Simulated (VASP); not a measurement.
# ZrOs (Pm-3m) in VASP: further runs

The runs below take ZrOs through relaxation of cell and atoms, with PBEsol.

All numbers are computed with VASP 6.6.1; they aren't measurements. Logs are shortened: lines on timing, memory, paths and dates and some standing lists are left out, and cuts for length are marked.

## Step 1: The cell of the first run

Symmetry: Pm-3m, No. 221, cubic system. The conventional cell has a = 3.247 Å, b = 3.247 Å, c = 3.247 Å, α = 90.00°, β = 90.00°, γ = 90.00°. Within 3.7 Å of Zr (site symmetry m-3m) lie 8 Os at 2.81 Å and 6 Zr at 3.25 Å. Within 3.7 Å of Os (site symmetry m-3m) lie 8 Zr at 2.81 Å and 6 Os at 3.25 Å.

## Step 2: Relaxation of cell and atoms, PBEsol, target pressure 7 GPa, at which the enthalpy is minimised

INCAR reads:

```
PREC = Accurate
ENCUT = 600
EDIFF = 1E-7
ISMEAR = -1
SIGMA = 0.1
LREAL = False
LASPH = True
NELM = 80
ALGO = Normal
ISIF = 3
LWAVE = False
LCHARG = False
GGA = PS
IBRION = 2
NSW = 100
EDIFFG = -0.002
PSTRESS = 70.0
```

KPOINTS reads:

```
Automatic mesh
0
Gamma
  14 14 14
```

POSCAR reads:

```
ZrOs
1.0
    3.2469169188      0.0000000000      0.0000000000
    0.0000000000      3.2469169188      0.0000000000
    0.0000000000      0.0000000000      3.2469169188
Zr Os
1 1
Direct
    0.5000000000      0.5000000000      0.5000000000
    0.0000000000      0.0000000000      0.0000000000
```

Potentials or basis: VASP PAW PBE potentials, release 64 (Zr_sv, Os).

Command:

```bash
cat potpaw_PBE.64/Zr_sv/POTCAR potpaw_PBE.64/Os/POTCAR > POTCAR
mpirun -np 1 vasp_std > vasp.out
```

OUTCAR:

```text
PREC = Accurate
   ENCUT = 600
   EDIFF = 1E-7
   ISMEAR = -1
   LREAL = False
   LASPH = True
   NELM = 80
   ISIF = 3
   GGA = PS
   IBRION = 2
   NSW = 100
   EDIFFG = -0.002
   PSTRESS = 70.0

 ion  position               nearest neighbor table
   1  0.500  0.500  0.500-   2 2.81   2 2.81   2 2.81   2 2.81   2 2.81   2 2.81   2 2.81   2 2.81

   2  0.000  0.000  0.000-   1 2.81   1 2.81   1 2.81   1 2.81   1 2.81   1 2.81   1 2.81   1 2.81

  LATTYP: Found a simple cubic cell.
 ALAT       =     3.2469169188

  Lattice vectors:

 A1 = (   3.2469169188,   0.0000000000,   0.0000000000)
 A2 = (   0.0000000000,   3.2469169188,   0.0000000000)
 A3 = (   0.0000000000,   0.0000000000,   3.2469169188)

Analysis of symmetry for initial positions (statically):
=====================================================================
 Subroutine PRICEL returns:
 Original cell was already a primitive cell.

 Routine SETGRP: Setting up the symmetry group for a
 simple cubic supercell.

 Subroutine GETGRP returns: Found 48 space group operations
 (whereof 48 operations were pure point group operations)
 out of a pool of 48 trial point group operations.

The static configuration has the point symmetry O_h .

Analysis of symmetry for dynamics (positions and initial velocities):
=====================================================================
 Subroutine PRICEL returns:
 Original cell was already a primitive cell.

 Routine SETGRP: Setting up the symmetry group for a
 simple cubic supercell.

 Subroutine GETGRP returns: Found 48 space group operations
 (whereof 48 operations were pure point group operations)
 out of a pool of 48 trial point group operations.

The dynamic configuration has the point symmetry O_h .

 Subroutine INISYM returns: Found 48 space group operations
 (whereof 48 operations are pure point group operations),
 and found     1 'primitive' translations

----------------------------------------------------------------------------------------

                                     Primitive cell

  volume of cell :      34.2305

  direct lattice vectors                    reciprocal lattice vectors
     3.246916919  0.000000000  0.000000000     0.307984474  0.000000000  0.000000000
     0.000000000  3.246916919  0.000000000     0.000000000  0.307984474  0.000000000
     0.000000000  0.000000000  3.246916919     0.000000000  0.000000000  0.307984474

  length of vectors
     3.246916919  3.246916919  3.246916919     0.307984474  0.307984474  0.307984474

  position of ions in fractional coordinates (direct lattice)
     0.500000000  0.500000000  0.500000000
     0.000000000  0.000000000  0.000000000

  ion indices of the primitive-cell ions
   primitive index   ion index
                 1           1
                 2           2

----------------------------------------------------------------------------------------

 KPOINTS: Automatic mesh

Automatic generation of k-mesh.
 Grid dimensions read from file:
 generate k-points for:   14   14   14

 Generating k-lattice:

  Cartesian coordinates                     Fractional coordinates (reciprocal lattice)
     0.021998891  0.000000000  0.000000000     0.071428571  0.000000000  0.000000000
     0.000000000  0.021998891  0.000000000     0.000000000  0.071428571  0.000000000
     0.000000000  0.000000000  0.021998891     0.000000000  0.000000000  0.071428571

  Length of vectors
     0.021998891  0.021998891  0.021998891

  Shift w.r.t. Gamma in fractional coordinates (k-lattice)
     0.000000000  0.000000000  0.000000000

 Subroutine IBZKPT returns following result:
 ===========================================

 Found    120 irreducible k-points:

 Following reciprocal coordinates:
            Coordinates               Weight
  0.000000  0.000000  0.000000      1.000000
  0.071429  0.000000  0.000000      6.000000
  0.142857  0.000000  0.000000      6.000000
  0.214286  0.000000  0.000000      6.000000
  0.285714  0.000000  0.000000      6.000000
  0.357143  0.000000  0.000000      6.000000
[... 16 lines left out ...]
  0.285714  0.214286  0.000000     24.000000
  0.357143  0.214286  0.000000     24.000000
 [... further k-points ...]
   k-points           NKPTS =    120   k-points in BZ     NKDIM =    120   number of bands    NBANDS=     14
   number of dos      NEDOS =    301   number of ions     NIONS =      2
   total plane-waves  NPLWV =  21952
   dimension x,y,z NGX =    28 NGY =   28 NGZ =   28
   dimension x,y,z NGXF=    56 NGYF=   56 NGZF=   56
   ions per type =               1   1
   NGX,Y,Z   is equivalent  to a cutoff of  14.34, 14.34, 14.34 a.u.
   NGXF,Y,Z  is equivalent  to a cutoff of  28.67, 28.67, 28.67 a.u.
 SYSTEM =  unknown system
   PREC   = accura    normal or accurate (medium, high low for compatibility)
   ISTART =      0    job   : 0-new  1-cont  2-samecut
   ICHARG =      2    charge: 1-file 2-atom 10-const
   ISPIN  =      1    spin polarized calculation?
[... 36 lines left out ...]
 conjugate gradient relaxation of ions
 non-spin polarized calculation
  energy-cutoff  :      600.00
  volume of cell :       34.23
 maximum number of plane-waves:      1189
 NGX is ok and might be reduce to    28
   NGX = 13   NGY = 13   NGZ = 13

--------------------------------------- Ionic step        1  -------------------------------------------

 number of electron      20.0000000 magnetization

 Free energy of the ion-electron system (eV)
  ---------------------------------------------------
  ext. energy  EPLUGINS =         0.00000000
  ---------------------------------------------------
  free energy    TOTEN  =       -22.42706577 eV

  energy without entropy =      -22.41402423  energy(sigma->0) =      -22.42054500

 E-fermi :   9.8401     XC(G=0): -12.8417

 val. band max:        9.8200870596   @ k =   0.5000   0.1429   0.0000
 cond. band min:       9.8871268941   @ k =   0.4286   0.1429   0.0000
 fundamental gap:      0.0670398344
 Fermi energy:         9.8400773361

 k-point     1 :       0.0000    0.0000    0.0000
  band No.  band energies     occupation
      1     -38.7281      2.00000
      2     -16.6144      2.00000
      3     -16.6144      2.00000
      4     -16.6144      2.00000
      5       1.8191      2.00000
      6       4.5727      2.00000
      7       4.5727      2.00000
      8       8.2652      2.00000
      9       8.2652      2.00000
     10       8.2653      2.00000
     11      12.0451      0.00000
     12      12.0451      0.00000
     13      15.1911      0.00000
     14      15.1911      0.00000
[... 375 lines left out ...]
 k-point    24 :       0.3571    0.2143    0.0000
  band No.  band energies     occupation
      1     -38.6722      2.00000
      2     -17.0299      2.00000
      3     -16.7841      2.00000
      4     -16.5775      2.00000
      5       4.3751      2.00000
      6       5.6675      2.00000
      7       6.8202      2.00000
      8       7.2874      2.00000
      9       7.9757      2.00000
     10       8.1465      2.00000
     11      10.5123      0.00240
     12      11.0589      0.00001
     13      12.3883      0.00000
     14      12.5041      0.00000

 [... further k-points ...]

------------------------ aborting loop because EDIFF is reached ----------------------------------------

  FORCE on cell =-STRESS in cart. coord.  units (eV):
  Direction    XX          YY          ZZ          XY          YZ          ZX
  --------------------------------------------------------------------------------------
  -------------------------------------------------------------------------------------
  Total        0.0382329      0.0382329      0.0382329     -0.0000000     -0.0000000      0.0000000
  in kB        1.7895117      1.7895117      1.7895117     -0.0000000     -0.0000000      0.0000000
  external PRESSURE =     -68.2104883 kB  Pullay stress =      70.0000000 kB
[... 213 lines left out ...]
  enthalpy is  TOTEN    =       -20.9521160400 eV   P V=        1.4558530382

--------------------------------------- Ionic step        7  -------------------------------------------

 number of electron      20.0000000 magnetization

 Free energy of the ion-electron system (eV)
  ---------------------------------------------------
  ext. energy  EPLUGINS =         0.00000000
  ---------------------------------------------------
  free energy    TOTEN  =       -22.40637295 eV

  energy without entropy =      -22.39277165  energy(sigma->0) =      -22.39957230

 E-fermi :  10.2070     XC(G=0): -12.9904

 val. band max:       10.1562137124   @ k =   0.5000   0.1429   0.0000
 cond. band min:      10.2228035485   @ k =   0.4286   0.1429   0.0000
 fundamental gap:      0.0665898361
 Fermi energy:        10.2070345605

 k-point     1 :       0.0000    0.0000    0.0000
  band No.  band energies     occupation
      1     -38.2891      2.00000
      2     -16.1709      2.00000
      3     -16.1709      2.00000
      4     -16.1709      2.00000
      5       2.0752      2.00000
      6       4.7340      2.00000
      7       4.7340      2.00000
      8       8.5795      2.00000
      9       8.5795      2.00000
     10       8.5795      2.00000
     11      12.4768      0.00000
     12      12.4768      0.00000
     13      15.7488      0.00000
     14      15.7488      0.00000
[... 375 lines left out ...]
 k-point    24 :       0.3571    0.2143    0.0000
  band No.  band energies     occupation
      1     -38.2254      2.00000
      2     -16.6301      2.00000
      3     -16.3585      2.00000
      4     -16.1315      2.00000
      5       4.6583      2.00000
      6       5.9014      2.00000
      7       7.0985      2.00000
      8       7.5600      2.00000
      9       8.3094      2.00000
     10       8.4596      2.00000
     11      10.8862      0.00224
     12      11.4599      0.00001
     13      12.8632      0.00000
     14      12.9480      0.00000

 [... further k-points ...]

------------------------ aborting loop because EDIFF is reached ----------------------------------------

  FORCE on cell =-STRESS in cart. coord.  units (eV):
  Direction    XX          YY          ZZ          XY          YZ          ZX
  --------------------------------------------------------------------------------------
  -------------------------------------------------------------------------------------
  Total        1.4553354      1.4553354      1.4553354      0.0000000      0.0000000     -0.0000000
  in kB       70.0535043     70.0535043     70.0535043      0.0000000      0.0000000     -0.0000000
  external PRESSURE =       0.0535043 kB  Pullay stress =      70.0000000 kB
[... 17 lines left out ...]
  FREE ENERGIE OF THE ION-ELECTRON SYSTEM (eV)
  ---------------------------------------------------
  free  energy   TOTEN  =       -22.4063729518 eV

  energy  without entropy=      -22.3927716452  energy(sigma->0) =      -22.39957230

  enthalpy is  TOTEN    =       -20.9521491268 eV   P V=        1.4542238250

 reached required accuracy - stopping structural energy minimisation
```

Wall time 2.4 min (1 thread of AMD EPYC 9R45 (Zen 5), shared host); peak memory 0.21 GiB.

What came out:

* Free energy: -22.4064 eV
* Relaxed volume: 16.64 Å³/atom
* Relaxed cell: a = 3.217 Å, b = 3.217 Å, c = 3.217 Å, α = 90.00°, β = 90.00°, γ = 90.00°
* Space group after relaxing (to 0.1 Å): Pm-3m (No. 221)
* Energy change on relaxing (the run minimises the enthalpy): +10.3 meV/atom
* Ionic steps: 7
* Pressure after relaxing: 7.0 GPa
* Band gap on the k mesh: zero (bands 10 and 11 overlap by 1.49 eV)

Step by step:
```
step  energy change (eV)  largest force (eV/Å)  pressure (GPa)  volume (Å³)
   1              0.0000                0.0000            0.18        34.23
   2              0.3098                0.0000           31.05        30.75
   3              0.0194                0.0000            6.77        33.32
   4              0.0205                0.0000            6.98        33.29
   5              0.0214                0.0000            7.12        33.27
   6              0.0191                0.0000            6.72        33.32
   7              0.0207                0.0000            7.01        33.28
```

Final structure:
```
CELL_PARAMETERS angstrom
3.21673 0.00000 0.00000
0.00000 3.21673 0.00000
0.00000 0.00000 3.21673
ATOMIC_POSITIONS crystal
Zr 0.50000 0.50000 0.50000
Os 0.00000 0.00000 0.00000
```

Levels at points of the mesh, in eV from the Fermi level:
```tsv
k point	band 6	band 7	band 8	band 9	band 10	band 11	band 12	band 13	band 14
(0.00, 0.00, 0.00)	-5.47	-5.47	-1.63	-1.63	-1.63	2.27	2.27	5.54	5.54
(0.50, 0.00, 0.00)	-3.70	-3.56	-1.69	-1.69	-1.22	-0.67	1.03	1.03	1.19
(0.50, 0.50, 0.00)	-5.16	-3.46	-3.46	0.60	0.69	1.40	1.40	2.98	5.38
(0.50, 0.50, 0.50)	-2.91	-2.91	-2.22	-2.22	-2.22	0.70	0.70	4.18	5.58
```

Caveat: the cell is relaxed towards a set pressure, so the run minimises the enthalpy, not the energy; the PAW data sets were made with another functional, which shifts forces and pressure a little; spin-orbit coupling is left out, which moves the levels of the heavy elements.

## Step 3: Relaxation of cell and atoms, PBEsol, target pressure 10 GPa, at which the enthalpy is minimised

INCAR reads:

```
SYSTEM = ZrOs
ALGO = Normal ; EDIFF = 1E-6
EDIFFG = -0.002 ; ENCUT = 600
GGA = PS ; IBRION = 2
ISIF = 3 ; ISMEAR = -1
LASPH = .TRUE. ; LCHARG = .FALSE.
LREAL = .FALSE. ; LWAVE = .FALSE.
NELM = 60 ; NSW = 100
PREC = Accurate ; PSTRESS = 100.0
SIGMA = 0.1
```

KPOINTS reads:

```
k-points
0
G
  14 14 14
  0 0 0
```

POSCAR is that of step 2.

Potentials or basis: VASP PAW PBE potentials, release 64 (Zr_sv, Os).

Command:

```bash
cat potpaw_PBE.64/Zr_sv/POTCAR potpaw_PBE.64/Os/POTCAR > POTCAR
mpirun -np 1 vasp_std > vasp.out
```

Run time: 2.1 min. Hardware: 1 thread of AMD EPYC 9R45 (Zen 5), shared host; peak memory 0.21 GiB.

The run converged. Its results:

```yaml
Free_energy: -22.3865 eV
Relaxed_volume: 16.45 Å³/atom
Relaxed_cell: a = 3.205 Å, b = 3.205 Å, c = 3.205 Å, α = 90.00°, β = 90.00°, γ = 90.00°
Space_group_after_relaxing_to_0.1_Å: Pm-3m (No. 221)
Energy_change_on_relaxing_the_run_minimises_the_enthalpy: +20.3 meV/atom
Ionic_steps: 7
Pressure_after_relaxing: 10.0 GPa
Band_gap_on_the_k_mesh: zero (bands 10 and 11 overlap by 1.54 eV)
```

The path:
| step | energy change (eV) | largest force (eV/Å) | pressure (GPa) | volume (Å³) |
| --- | --- | --- | --- | --- |
| 1 | 0.0000 | 0.0000 | 0.18 | 34.23 |
| 2 | 0.6733 | 0.0000 | 49.69 | 29.29 |
| 3 | 0.0368 | 0.0000 | 9.50 | 32.97 |
| 4 | 0.0400 | 0.0000 | 9.93 | 32.92 |
| 5 | 0.0416 | 0.0000 | 10.14 | 32.89 |
| 6 | 0.0380 | 0.0000 | 9.66 | 32.95 |
| 7 | 0.0406 | 0.0000 | 10.00 | 32.91 |

Final structure:
```
Zr Os
1.0
     3.20460    0.00000    0.00000
     0.00000    3.20460    0.00000
     0.00000    0.00000    3.20460
Zr Os
1 1
Direct
  0.50000 0.50000 0.50000
  0.00000 0.00000 0.00000
```

Levels at points of the mesh, in eV from the Fermi level:
```
           k point  band 6  band 7  band 8  band 9  band 10  band 11  band 12  band 13  band 14
(0.00, 0.00, 0.00)   -5.56   -5.56   -1.65   -1.65    -1.65     2.30     2.30     5.62     5.62
(0.50, 0.00, 0.00)   -3.76   -3.57   -1.71   -1.71    -1.26    -0.68     1.03     1.03     1.22
(0.50, 0.50, 0.00)   -5.22   -3.52   -3.52    0.62     0.71     1.45     1.45     3.02     5.45
(0.50, 0.50, 0.50)   -2.93   -2.93   -2.25   -2.25    -2.25     0.73     0.73     4.26     5.65
```

Caveat: the cell is relaxed towards a set pressure, so the run minimises the enthalpy, not the energy; the PAW data sets were made with another functional, which shifts forces and pressure a little; spin-orbit coupling is left out, which moves the levels of the heavy elements.

## Step 4: Relaxation of cell and atoms, PBEsol, target pressure 15 GPa, at which the enthalpy is minimised

INCAR reads:

```
PREC = Accurate ; ENCUT = 600
EDIFF = 1E-6 ; ISMEAR = -1
SIGMA = 0.1 ; LREAL = F
LASPH = T ; NELM = 80
ALGO = Normal ; ISIF = 3
LWAVE = F ; LCHARG = F
GGA = PS ; IBRION = 2
NSW = 100 ; EDIFFG = -0.002
PSTRESS = 150.0
```

KPOINTS reads:

```
Automatic mesh
0
Gamma
  14 14 14
```

POSCAR is that of step 3.

Command:

```bash
cat potpaw_PBE.64/Zr_sv/POTCAR potpaw_PBE.64/Os/POTCAR > POTCAR
mpirun -np 1 vasp_std > vasp.out
```

Run time: 2.1 min. Hardware: 1 thread of AMD EPYC 9R45 (Zen 5), shared host; peak memory 0.21 GiB.

It converged, with:

```yaml
Free_energy: -22.3413 eV
Relaxed_volume: 16.16 Å³/atom
Relaxed_cell: a = 3.186 Å, b = 3.186 Å, c = 3.186 Å, α = 90.00°, β = 90.00°, γ = 90.00°
Space_group_after_relaxing_to_0.1_Å: Pm-3m (No. 221)
Energy_change_on_relaxing_the_run_minimises_the_enthalpy: +42.9 meV/atom
Ionic_steps: 7
Pressure_after_relaxing: 15.0 GPa
Band_gap_on_the_k_mesh: zero (bands 10 and 11 overlap by 1.61 eV)
```

Step by step:
```csv
step,energy change (eV),largest force (eV/Å),pressure (GPa),volume (Å³)
1,0.0000,0.0000,0.18,34.23
2,1.6675,0.0000,90.09,26.97
3,0.0734,0.0000,13.77,32.47
4,0.0834,0.0000,14.76,32.35
5,0.0868,0.0000,15.10,32.32
6,0.0832,0.0000,14.75,32.36
7,0.0858,0.0000,15.00,32.33
```

Final structure:
```cif
data_structure
_symmetry_space_group_name_H-M 'P 1'
_symmetry_Int_Tables_number 1
_cell_length_a 3.1856
_cell_length_b 3.1856
_cell_length_c 3.1856
_cell_angle_alpha 90.000
_cell_angle_beta 90.000
_cell_angle_gamma 90.000
_cell_volume 32.33
loop_
_atom_site_label
_atom_site_type_symbol
_atom_site_fract_x
_atom_site_fract_y
_atom_site_fract_z
_atom_site_occupancy
Zr1 Zr 0.50000 0.50000 0.50000 1
Os1 Os 0.00000 0.00000 0.00000 1
```

Levels at points of the mesh, in eV from the Fermi level:
| k point | band 7 | band 8 | band 9 | band 10 | band 11 | band 12 | band 13 | band 14 |
| --- | --- | --- | --- | --- | --- | --- | --- | --- |
| (0.00, 0.00, 0.00) | -5.70 | -1.69 | -1.69 | -1.69 | 2.33 | 2.33 | 5.74 | 5.74 |
| (0.50, 0.00, 0.00) | -3.59 | -1.73 | -1.73 | -1.33 | -0.69 | 1.04 | 1.04 | 1.28 |
| (0.50, 0.50, 0.00) | -3.60 | -3.60 | 0.65 | 0.74 | 1.53 | 1.53 | 3.08 | 5.56 |
| (0.50, 0.50, 0.50) | -2.96 | -2.30 | -2.30 | -2.30 | 0.76 | 0.76 | 4.38 | 5.77 |

Caveat: the cell is relaxed towards a set pressure, so the run minimises the enthalpy, not the energy; the PAW data sets were made with another functional, which shifts forces and pressure a little; spin-orbit coupling is left out, which moves the levels of the heavy elements.

## Step 5: Overview

| cell | gap on the mesh (eV) | pressure (GPa) |
| --- | --- | --- |
| relaxed to 7 GPa | none | 7.0 |
| relaxed to 10 GPa | none | 10.0 |
| relaxed to 15 GPa | none | 15.0 |

Alike in all rows: task relaxation of cell and atoms; level PBEsol; potentials or basis VASP PAW PBE potentials, release 64 (Zr_sv, Os); no spin polarisation; k mesh 14 × 14 × 14; cutoff (eV) 600; smearing fermi-dirac 0.1 eV.

Caveats: the cell is relaxed towards a set pressure, so the run minimises the enthalpy, not the energy; the PAW data sets were made with another functional, which shifts forces and pressure a little; spin-orbit coupling is left out, which moves the levels of the heavy elements.

Total energies depend on the potentials used, so only differences within one code and one set of settings carry meaning.

The gap in the log of VASP goes by the Fermi energy; the results here count the filled bands.